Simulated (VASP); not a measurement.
# B2Ru (I4/mmm) in VASP: single point with PBEsol

Aim: the single point of B2Ru with PBEsol.

All numbers are computed with VASP 6.6.1; they aren't measurements. Logs are shortened: lines on timing, memory, paths and dates and some standing lists are left out, and cuts for length are marked.

### Step 1. The cell of the first run

It takes space group I4/mmm (No. 139, tetragonal). Conventional cell: a = 2.791 Å, b = 2.791 Å, c = 7.551 Å, α = 90.00°, β = 90.00°, γ = 90.00°. Within 3.1 Å of B (site symmetry 4mm) lie 5 Ru at 2.31 to 2.57 Å and 9 B at 2.40 to 2.79 Å. Ru (site symmetry 4/mmm) has 10 B at 2.31 to 2.57 Å and 4 Ru at 2.79 Å within 3.1 Å.

### Step 2. Single point, PBEsol (Al replaced by B, lengths x 0.886, strained)

INCAR

```
SYSTEM = B2Ru
ALGO = Normal ; EDIFF = 1E-6
ENCUT = 520 ; GGA = PS
ISIF = 2 ; ISMEAR = 0
LASPH = .True. ; LCHARG = .False.
LREAL = .False. ; LWAVE = .False.
NBANDS = 17 ; NELM = 100
PREC = Accurate ; SIGMA = 0.01
```

KPOINTS

```
k-points
0
Gamma
  18 18 18
  0 0 0
```

POSCAR

```
B2Ru
1.0
   -1.3953724792      1.3953724792      3.7752561598
    1.3953724792     -1.3953724792      3.7752561598
    1.3953724792      1.3953724792     -3.7752561598
B Ru
2 1
Direct
    0.6592021900      0.6592021900      0.0000000000
    0.3407978100      0.3407978100      0.0000000000
    0.0000000000      0.0000000000      0.0000000000
```

Potentials or basis: VASP PAW PBE potentials, release 64 (B, Ru_pv).

The run is started by

```console
> cat potpaw_PBE.64/B/POTCAR potpaw_PBE.64/Ru_pv/POTCAR > POTCAR
> mpirun -np 1 vasp_std > vasp.out
```

OUTCAR:

```text
SYSTEM = B2Ru
   EDIFF = 1E-6
   ENCUT = 520
   GGA = PS
   ISIF = 2
   ISMEAR = 0
   LASPH = .True.
   LREAL = .False.
   NELM = 100
   PREC = Accurate

 ion  position               nearest neighbor table
   1  0.659  0.659  0.000-   3 2.31   3 2.31   3 2.31   3 2.31   3 2.57
   2  0.341  0.341  0.000-   3 2.31   3 2.31   3 2.31   3 2.31   3 2.57
   3  0.000  0.000  0.000-   1 2.31   1 2.31   1 2.31   2 2.31   1 2.31   2 2.31   2 2.31   2 2.31
                             1 2.57   2 2.57

  LATTYP: Found a body centered tetragonal cell.
 ALAT       =     2.7907449584
 C/A-ratio  =     2.7055544065

  Lattice vectors:

 A1 = (  -1.3953724792,   1.3953724792,   3.7752561598)
 A2 = (   1.3953724792,  -1.3953724792,   3.7752561598)
 A3 = (   1.3953724792,   1.3953724792,  -3.7752561598)

Analysis of symmetry for initial positions (statically):
=====================================================================
 Subroutine PRICEL returns:
 Original cell was already a primitive cell.

 Routine SETGRP: Setting up the symmetry group for a
 body centered tetragonal supercell.

 Subroutine GETGRP returns: Found 16 space group operations
 (whereof 16 operations were pure point group operations)
 out of a pool of 16 trial point group operations.

The static configuration has the point symmetry D_4h.

Analysis of symmetry for dynamics (positions and initial velocities):
=====================================================================
 Subroutine PRICEL returns:
 Original cell was already a primitive cell.

 Routine SETGRP: Setting up the symmetry group for a
 body centered tetragonal supercell.

 Subroutine GETGRP returns: Found 16 space group operations
 (whereof 16 operations were pure point group operations)
 out of a pool of 16 trial point group operations.

The dynamic configuration has the point symmetry D_4h.

 Subroutine INISYM returns: Found 16 space group operations
 (whereof 16 operations are pure point group operations),
 and found     1 'primitive' translations

----------------------------------------------------------------------------------------

                                     Primitive cell

  volume of cell :      29.4027

  direct lattice vectors                    reciprocal lattice vectors
    -1.395372479  1.395372479  3.775256160     0.000000000  0.358327262  0.132441344
     1.395372479 -1.395372479  3.775256160     0.358327262  0.000000000  0.132441344
     1.395372479  1.395372479 -3.775256160     0.358327262  0.358327262  0.000000000

  length of vectors
     4.259892931  4.259892931  4.259892931     0.382019811  0.382019811  0.506751274

  position of ions in fractional coordinates (direct lattice)
     0.659202190  0.659202190  0.000000000
     0.340797810  0.340797810  0.000000000
     0.000000000  0.000000000  0.000000000

  ion indices of the primitive-cell ions
   primitive index   ion index
                 1           1
                 2           2
                 3           3

----------------------------------------------------------------------------------------

 KPOINTS: k-points

Automatic generation of k-mesh.
 Grid dimensions read from file:
 generate k-points for:   18   18   18

 Generating k-lattice:

  Cartesian coordinates                     Fractional coordinates (reciprocal lattice)
     0.000000000  0.019907070  0.007357852     0.055555556  0.000000000  0.000000000
     0.019907070  0.000000000  0.007357852     0.000000000  0.055555556  0.000000000
     0.019907070  0.019907070  0.000000000     0.000000000  0.000000000  0.055555556

  Length of vectors
     0.021223323  0.021223323  0.028152849

  Shift w.r.t. Gamma in fractional coordinates (k-lattice)
     0.000000000  0.000000000  0.000000000

 Subroutine IBZKPT returns following result:
 ===========================================

 Found    480 irreducible k-points:

 Following reciprocal coordinates:
            Coordinates               Weight
  0.000000  0.000000  0.000000      1.000000
  0.055556  0.000000 -0.000000      8.000000
  0.111111  0.000000 -0.000000      8.000000
  0.166667  0.000000 -0.000000      8.000000
  0.222222  0.000000 -0.000000      8.000000
  0.277778  0.000000  0.000000      8.000000
[... 16 lines left out ...]
 -0.277778  0.055556  0.000000     16.000000
 -0.222222  0.055556  0.000000     16.000000
 [... further k-points ...]
   k-points           NKPTS =    480   k-points in BZ     NKDIM =    480   number of bands    NBANDS=     17
   number of dos      NEDOS =    301   number of ions     NIONS =      3
   total plane-waves  NPLWV =  32768
   dimension x,y,z NGX =    32 NGY =   32 NGZ =   32
   dimension x,y,z NGXF=    64 NGYF=   64 NGZF=   64
   ions per type =               2   1
   NGX,Y,Z   is equivalent  to a cutoff of  12.49, 12.49, 12.49 a.u.
   NGXF,Y,Z  is equivalent  to a cutoff of  24.98, 24.98, 24.98 a.u.
 SYSTEM =  B2Ru
   PREC   = accura    normal or accurate (medium, high low for compatibility)
   ISTART =      0    job   : 0-new  1-cont  2-samecut
   ICHARG =      2    charge: 1-file 2-atom 10-const
   ISPIN  =      1    spin polarized calculation?
   LNONCOLLINEAR =      F non collinear calculations
   LSORBIT =      F    spin-orbit coupling
   LASPH  =      T    aspherical Exc in radial PAW
   ENCUT  =  520.0 eV  38.22 Ry    6.18 a.u.   7.92  7.92  7.92*2*pi/ulx,y,z
   NELM   =    100;   NELMIN=  2; NELMDL= -5     # of ELM steps
   EDIFF  = 0.1E-05   stopping-criterion for ELM
   LREAL  =      F    real-space projection
   EDIFFG = 0.1E-04   stopping-criterion for IOM
   NSW    =      0    number of steps for IOM
   IBRION =     -1    ionic relax: 0-MD 1-quasi-New 2-CG
   NFREE  =      0    steps in history (QN), initial steepest desc. (CG)
   ISIF   =      2    stress and relaxation
   ISYM   =      2    0-nonsym 1-usesym 2-fastsym
   POTIM  = 0.5000    time-step for ionic-motion
   TEBEG  =    0.0;   TEEND  =   0.0 temperature during run
   PSTRESS=    0.0 pullay stress
   NELECT =      20.0000    total number of electrons
   NUPDOWN=      -1.0000    fix difference up-down
   EMIN   =  10.00;   EMAX   =-10.00  energy-range for DOS
   EFERMI =   0.00;   METHOD = LEGACY
   ISMEAR =     0;   SIGMA  =   0.01  broadening in eV -4-tet -1-fermi 0-gaus
   EFERMI_NEDOS =   21; number of points for ismear=-14 and -15
   IALGO  =     38    algorithm
   IMIX   =      4    mixing-type and parameters
     AMIX     =   0.40;   BMIX     =  1.00
     AMIX_MAG =   1.60;   BMIX_MAG =  1.00
  volume/ion in A,a.u.               =       9.80        66.14
  Fermi-wavevector in a.u.,A,eV,Ry     =   1.439757  2.720747 28.203527  2.072901
  Thomas-Fermi vector in A             =   2.558577
   LORBIT       =      0    0 simple, 1 ext, 2 COOP (PROOUT), +10 PAW based schemes
   GGA     = PS    functional components
   LHFCALC =     F    Hartree Fock is set to
   AEXX    =    0.0000 exact exchange contribution
   IVDW    =     0    specifies the selected vdW correction
   LEPSILON=     F    determine dielectric tensor
   LRPA    =     F    only Hartree local field effects (RPA)
 non-spin polarized calculation
 Gauss-broadening in eV      SIGMA  =   0.01
  energy-cutoff  :      520.00
  volume of cell :       29.40
 maximum number of plane-waves:       814
   NGX = 15   NGY = 15   NGZ = 15

 number of electron      19.9999998 magnetization

 Free energy of the ion-electron system (eV)
  ---------------------------------------------------
  ext. energy  EPLUGINS =         0.00000000
  ---------------------------------------------------
  free energy    TOTEN  =       -23.31440560 eV

  energy without entropy =      -23.31440515  energy(sigma->0) =      -23.31440538

 E-fermi :   9.3170     XC(G=0): -12.9401

 val. band max:        9.3000760187   @ k =  -0.2222   0.2222   0.0000
 cond. band min:       9.3338243229   @ k =  -0.3889   0.3889   0.3889
 fundamental gap:      0.0337483041
 Fermi energy:         9.3169501652

 k-point     1 :       0.0000    0.0000    0.0000
  band No.  band energies     occupation
      1     -33.7813      2.00000
      2     -33.7381      2.00000
      3     -33.7381      2.00000
      4      -3.2919      2.00000
      5       2.3411      2.00000
      6       4.5552      2.00000
[... 9 lines left out ...]
     16      15.9059      0.00000
     17      19.1986      0.00000

 k-point     2 :       0.0556    0.0000   -0.0000
  band No.  band energies     occupation
      1     -33.7801      2.00000
      2     -33.7509      2.00000
      3     -33.7369      2.00000
      4      -3.2244      2.00000
      5       2.3792      2.00000
      6       4.5897      2.00000
[... 9 lines left out ...]
     16      16.2861      0.00000
     17      19.5177      0.00000

 k-point     3 :       0.1111    0.0000   -0.0000
  band No.  band energies     occupation
      1     -33.7876      2.00000
      2     -33.7766      2.00000
      3     -33.7336      2.00000
      4      -3.0240      2.00000
      5       2.4853      2.00000
      6       4.6815      2.00000
[... 9 lines left out ...]
     16      16.7689      0.00000
     17      19.4823      0.00000

 k-point     4 :       0.1667    0.0000   -0.0000
  band No.  band energies     occupation
      1     -33.8435      2.00000
      2     -33.7711      2.00000
      3     -33.7284      2.00000
      4      -2.6973      2.00000
      5       2.6307      2.00000
      6       4.7157      2.00000
[... 9 lines left out ...]
     16      17.1452      0.00000
     17      19.4825      0.00000

 k-point     5 :       0.2222    0.0000   -0.0000
  band No.  band energies     occupation
      1     -33.9116      2.00000
      2     -33.7644      2.00000
      3     -33.7221      2.00000
      4      -2.2548      2.00000
      5       2.7514      2.00000
      6       4.3851      2.00000
[... 9 lines left out ...]
     16      17.4501      0.00000
     17      19.4826      0.00000

 k-point     6 :       0.2778    0.0000    0.0000
  band No.  band energies     occupation
      1     -33.9833      2.00000
      2     -33.7573      2.00000
      3     -33.7154      2.00000
      4      -1.7107      2.00000
      5       2.7372      2.00000
      6       4.1941      2.00000
[... 9 lines left out ...]
     16      17.6753      0.00000
     17      19.4825      0.00000

 k-point     7 :       0.3333   -0.0000    0.0000
  band No.  band energies     occupation
      1     -34.0502      2.00000
      2     -33.7506      2.00000
      3     -33.7091      2.00000
      4      -1.0837      2.00000
      5       2.5324      2.00000
      6       4.1742      2.00000
[... 9 lines left out ...]
     16      17.7744      0.00000
     17      19.4851      0.00000

 k-point     8 :       0.3889    0.0000   -0.0000
  band No.  band energies     occupation
      1     -34.1043      2.00000
      2     -33.7451      2.00000
      3     -33.7039      2.00000
      4      -0.4015      2.00000
      5       2.1980      2.00000
      6       4.0342      2.00000
[... 9 lines left out ...]
     16      17.7182      0.00000
     17      19.4821      0.00000
[... 203 lines left out ...]
      1     -34.1499      2.00000
      2     -33.7389      2.00000
      3     -33.7115      2.00000
      4       0.7685      2.00000
      5       1.4114      2.00000
      6       3.7099      2.00000
[... 9 lines left out ...]
     16      17.4542      0.00000
     17      19.4818      0.00000

 k-point    20 :      -0.4444    0.0556    0.0000
  band No.  band energies     occupation
      1     -34.1377      2.00000
      2     -33.7400      2.00000
      3     -33.7127      2.00000
      4       0.2707      2.00000
      5       1.7806      2.00000
      6       3.9272      2.00000
[... 9 lines left out ...]
     16      17.5747      0.00000
     17      19.4823      0.00000

 k-point    21 :      -0.3889    0.0556    0.0000
  band No.  band energies     occupation
      1     -34.1026      2.00000
      2     -33.7435      2.00000
      3     -33.7161      2.00000
      4      -0.4246      2.00000
      5       2.2363      2.00000
      6       4.2422      2.00000
[... 9 lines left out ...]
     16      17.7261      0.00000
     17      19.4820      0.00000

 k-point    22 :      -0.3333    0.0556   -0.0000
  band No.  band energies     occupation
      1     -34.0486      2.00000
      2     -33.7489      2.00000
      3     -33.7214      2.00000
      4      -1.1039      2.00000
      5       2.6348      2.00000
      6       4.2306      2.00000
[... 9 lines left out ...]
     16      17.7617      0.00000
     17      19.4822      0.00000

 k-point    23 :      -0.2778    0.0556    0.0000
  band No.  band energies     occupation
      1     -33.9818      2.00000
      2     -33.7555      2.00000
      3     -33.7278      2.00000
      4      -1.7212      2.00000
      5       2.9160      2.00000
      6       4.1236      2.00000
[... 9 lines left out ...]
     16      17.6592      0.00000
     17      19.4825      0.00000

 k-point    24 :      -0.2222    0.0556    0.0000
  band No.  band energies     occupation
      1     -33.9102      2.00000
      2     -33.7627      2.00000
      3     -33.7346      2.00000
      4      -2.2519      2.00000
      5       2.9426      2.00000
      6       4.3075      2.00000
[... 9 lines left out ...]
     16      17.4820      0.00000
     17      19.4825      0.00000

 [... further k-points ...]

------------------------ aborting loop because EDIFF is reached ----------------------------------------

  FORCE on cell =-STRESS in cart. coord.  units (eV):
  Direction    XX          YY          ZZ          XY          YZ          ZX
  --------------------------------------------------------------------------------------
  -------------------------------------------------------------------------------------
  Total       -3.9887072     -3.9887072     -9.8789836      0.0000000      0.0000000      0.0000000
  in kB     -217.3481837   -217.3481837   -538.3145572      0.0000000      0.0000000      0.0000000
  external PRESSURE =    -324.3369749 kB  Pullay stress =       0.0000000 kB

 VOLUME and BASIS-vectors are now :
 -----------------------------------------------------------------------------
  energy-cutoff  :      520.00
  volume of cell :       29.40
      direct lattice vectors                 reciprocal lattice vectors
    -1.395372479  1.395372479  3.775256160     0.000000000  0.358327262  0.132441344
     1.395372479 -1.395372479  3.775256160     0.358327262  0.000000000  0.132441344
     1.395372479  1.395372479 -3.775256160     0.358327262  0.358327262  0.000000000

 POSITION                                       TOTAL-FORCE (eV/Angst)
 -----------------------------------------------------------------------------------
      0.00000      0.00000      4.97731         0.000000      0.000000      0.747553
      0.00000      0.00000      2.57320         0.000000      0.000000     -0.747553
      0.00000      0.00000      0.00000        -0.000000     -0.000000      0.000000
 -----------------------------------------------------------------------------------
    total drift:                                0.000000     -0.000000      0.000000

  FREE ENERGIE OF THE ION-ELECTRON SYSTEM (eV)
  ---------------------------------------------------
  free  energy   TOTEN  =       -23.3144056014 eV

  energy  without entropy=      -23.3144051525  energy(sigma->0) =      -23.31440538
```

Wall time 7.9 min (1 thread of AMD EPYC 7R43 (Zen 3), shared host); peak memory 0.32 GiB.

Results:

```
Free energy            : -23.3144 eV
Pressure               : -32.4 GPa
Largest force          : 0.748 eV/Å
Band gap on the k mesh : 0.03 eV (least direct gap 0.91 eV)
```

Forces on the atoms (eV/Å):
```
B    0.000  0.000  0.748
B    0.000  0.000 -0.748
Ru   0.000  0.000  0.000
```

Stress tensor (GPa, compression positive):
```
-21.73   0.00   0.00
  0.00 -21.73   0.00
  0.00   0.00 -53.83
```

Caveat: the cell differs from its parent crystal (Al replaced by B, lengths x 0.886, strained); the stress differs between the axes, so the cell is off its rest shape; the PAW data sets were made with another functional, which shifts forces and pressure a little. A k mesh can miss the band edges.
